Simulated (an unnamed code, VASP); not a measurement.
# In4Te3 (Pnnm) in two plane-wave programs, part 3 of 3

Aim: how closely do two programs agree when they are given the same cell, functional and k mesh? Of the first pair: The structure shown is the start of the unnamed-code relaxation below; VASP solves that cell, so the two are compared at the walk's first step.

VASP 6.6.1 and the unnamed code.

So far. Step 3 (VASP: single point, PBE, start cell, pair 1): The run ends at a pressure of 0.95 GPa, with forces up to 0.20 eV/Å.

## 6. VASP: single point, PBE, relaxed cell, pair 2

Level of this step: PBE; plane waves and PAW (In_d, Te) (VASP).

The same cell, functional, mesh and smearing now go to VASP, with its own data sets.

Contents of INCAR:

```
SYSTEM = In4Te3
PREC = Accurate
ENCUT = 500
EDIFF = 1E-06
NELM = 120
ISMEAR = -1
SIGMA = 0.05
LREAL = .FALSE.
ALGO = Normal
GGA = PE
NBANDS = 164
LORBIT = 11
LWAVE = .FALSE.
LCHARG = .FALSE.
ISIF = 2
LASPH = .TRUE.
GGA_COMPAT = .FALSE.
EFERMI = MIDGAP
KPAR = 4
```

Contents of POSCAR:

```
In4Te3
1.0
   13.0443750276      0.0000000000      0.0000000000
    0.0000000000     16.1103835314      0.0000000000
    0.0000000000      0.0000000000      4.5118569874
In Te
16 12
Direct
    0.6564093111      0.2852520880      0.0000000000
    0.3435906889      0.7147479120      0.0000000000
    0.4741693669      0.1854829216      0.0000000000
    0.6081728787      0.5715620753      0.0000000000
    0.1564093111      0.2147479120      0.5000000000
    0.8918271213      0.0715620753      0.5000000000
    0.3534743939      0.0387392305      0.0000000000
    0.8435906889      0.7852520880      0.5000000000
    0.1465256061      0.5387392305      0.5000000000
    0.5258306331      0.8145170784      0.0000000000
    0.8534743939      0.4612607695      0.5000000000
    0.6465256061      0.9612607695      0.0000000000
    0.1081728787      0.9284379247      0.5000000000
    0.9741693669      0.3145170784      0.5000000000
    0.0258306331      0.6854829216      0.5000000000
    0.3918271213      0.4284379247      0.0000000000
    0.3536500413      0.9267224365      0.5000000000
    0.8636836380      0.2240531341      0.0000000000
    0.8536500413      0.5732775635      0.0000000000
    0.1399383743      0.0974043341      0.0000000000
    0.1363163620      0.7759468659      0.0000000000
    0.6463499587      0.0732775635      0.5000000000
    0.3636836380      0.2759468659      0.5000000000
    0.6399383743      0.4025956659      0.5000000000
    0.8600616257      0.9025956659      0.0000000000
    0.1463499587      0.4267224365      0.0000000000
    0.3600616257      0.5974043341      0.5000000000
    0.6363163620      0.7240531341      0.5000000000
```

Contents of KPOINTS:

```
Automatic mesh
0
Gamma
3 3 9
0 0 0
```

The projector-augmented-wave data sets are In_d and Te (PBE family, release 64).

Run with:

```sh
mpirun -np 4 vasp_std
```

Log:

```text
[banner, memory and clock lines left out]
running    4 mpi-ranks, on    1 nodes
[...]
[... a notice as in an earlier step ...]

 LDA part: xc-table for (Slater+PW92), standard interpolation
 POSCAR, INCAR and KPOINTS ok, starting setup
[...]
entering main loop
       N       E                     dE             d eps       ncg     rms          rms(c)
DAV:   1     0.298477439467E+04    0.29848E+04   -0.11509E+05  6568   0.180E+03
DAV:   2     0.419898243412E+03   -0.25649E+04   -0.25191E+04  6560   0.490E+02
DAV:   3    -0.415905965483E+02   -0.46149E+03   -0.43966E+03  7356   0.217E+02
DAV:   4    -0.855350070678E+02   -0.43944E+02   -0.43126E+02  7696   0.623E+01
[...]
DAV:  13    -0.866731675641E+02   -0.41358E-05   -0.55838E-05  8560   0.418E-02    0.336E-02
DAV:  14    -0.866731695447E+02   -0.19806E-05   -0.11041E-05  5968   0.170E-02    0.141E-02
DAV:  15    -0.866731701437E+02   -0.59901E-06   -0.16031E-06  4560   0.556E-03
   1 F= -.86673170E+02 E0= -.86671857E+02  d E =-.262683E-02
```

From OUTCAR (step 6):

```text
  Total       -0.0768804      0.0457029      0.1224372      0.0000000      0.0000000      0.0000000
  in kB       -0.1299097      0.0772271      0.2068900      0.0000000      0.0000000      0.0000000
  external PRESSURE =       0.0514025 kB  Pullay stress =       0.0000000 kB

 POSITION                                       TOTAL-FORCE (eV/Angst)
 -----------------------------------------------------------------------------------
      8.56245      4.59552      0.00000         0.001699     -0.009317     -0.000000
      4.48193     11.51486      0.00000        -0.001699      0.009317      0.000000
      6.18524      2.98820      0.00000         0.009273     -0.011383      0.000000
      7.93324      9.20808      0.00000        -0.000274     -0.009017     -0.000000
      2.04026      3.45967      2.25593         0.001699      0.009317     -0.000000
     11.63333      1.15289      2.25593         0.000274     -0.009017      0.000000
      4.61085      0.62410      0.00000        -0.000238      0.007112      0.000000
     11.00411     12.65071      2.25593        -0.001699     -0.009317      0.000000
      1.91133      8.67930      2.25593         0.000238      0.007112      0.000000
      6.85913     13.12218      0.00000        -0.009273      0.011383      0.000000
     11.13304      7.43109      2.25593        -0.000238     -0.007112      0.000000
      8.43352     15.48628      0.00000         0.000238     -0.007112      0.000000
      1.41105     14.95749      2.25593        -0.000274      0.009017     -0.000000
     12.70743      5.06699      2.25593         0.009273      0.011383     -0.000000
[...]
-----------------------------------------------------------------------------------
    total drift:                               -0.000000     -0.000000     -0.000000

  FREE ENERGIE OF THE ION-ELECTRON SYSTEM (eV)
  ---------------------------------------------------
  free  energy   TOTEN  =       -86.6731701437 eV

  energy  without entropy=      -86.6705433183  energy(sigma->0) =      -86.67185673

[... 1 part as in an earlier step ...]

[... 2 further parts left out ...]
[key lines of the parts left out:]
E-fermi :   5.1978
```

The run ends at a pressure of 0.01 GPa, with forces up to 0.015 eV/Å.

## 7. Comparison

What differs besides the data sets and the points named for the pairs above, as far as they apply: the data sets hold 400 valence electrons in the unnamed code (on its default PAW (the set named soft_2) files) and 280 in VASP; the cutoff is 420 eV in the unnamed code and 500 eV in VASP; the unnamed code's pressure holds a Pulay correction, VASP's none. Total energies have different zeros and are not compared.

Compared:

```tsv
quantity	unnamed code	VASP	difference
pressure (GPa)	0.01	0.01	0.00
gap on the k mesh (eV)	0.149	0.150	-0.001
```

The largest component of a force difference here is 6 meV/Å. A gap on the mesh is an upper bound, since the band edges may lie between its points.

## 8. Outcome

```json
{
  "r.m.s. force difference (single point, PBE, start cell, pair 1)": "3.5 meV/Å",
  "difference in gap on the k mesh (single point, PBE, relaxed cell, pair 2)": "-6.6e-4 eV"
}
```

In words: The r.m.s. force difference is 3.5 meV/Å (single point, PBE, start cell, pair 1), within the 12 meV/Å picked in this series as the mark of a large difference. The data sets hold unlike numbers of valence electrons (400 in the unnamed code and 280 in VASP), so part of the differences may come from the potentials. How closely two codes agree says nothing of how well the functional describes the real material.

[Lines on the potential files, build, host, timing and source positions are cut from VASP's logs without a mark.]

[Logs are printed without paths, hosts, clocks, repeated set-up lines and the standing remarks that a program may print on its own settings, such as how far it seeks lower states.]

[Hosts, paths, dates, database ids (printed as entryN), source tags and the programs' standing remarks are cut or masked in the printed files.]

[VASP runs that did not converge can be left out without a line of their own.]
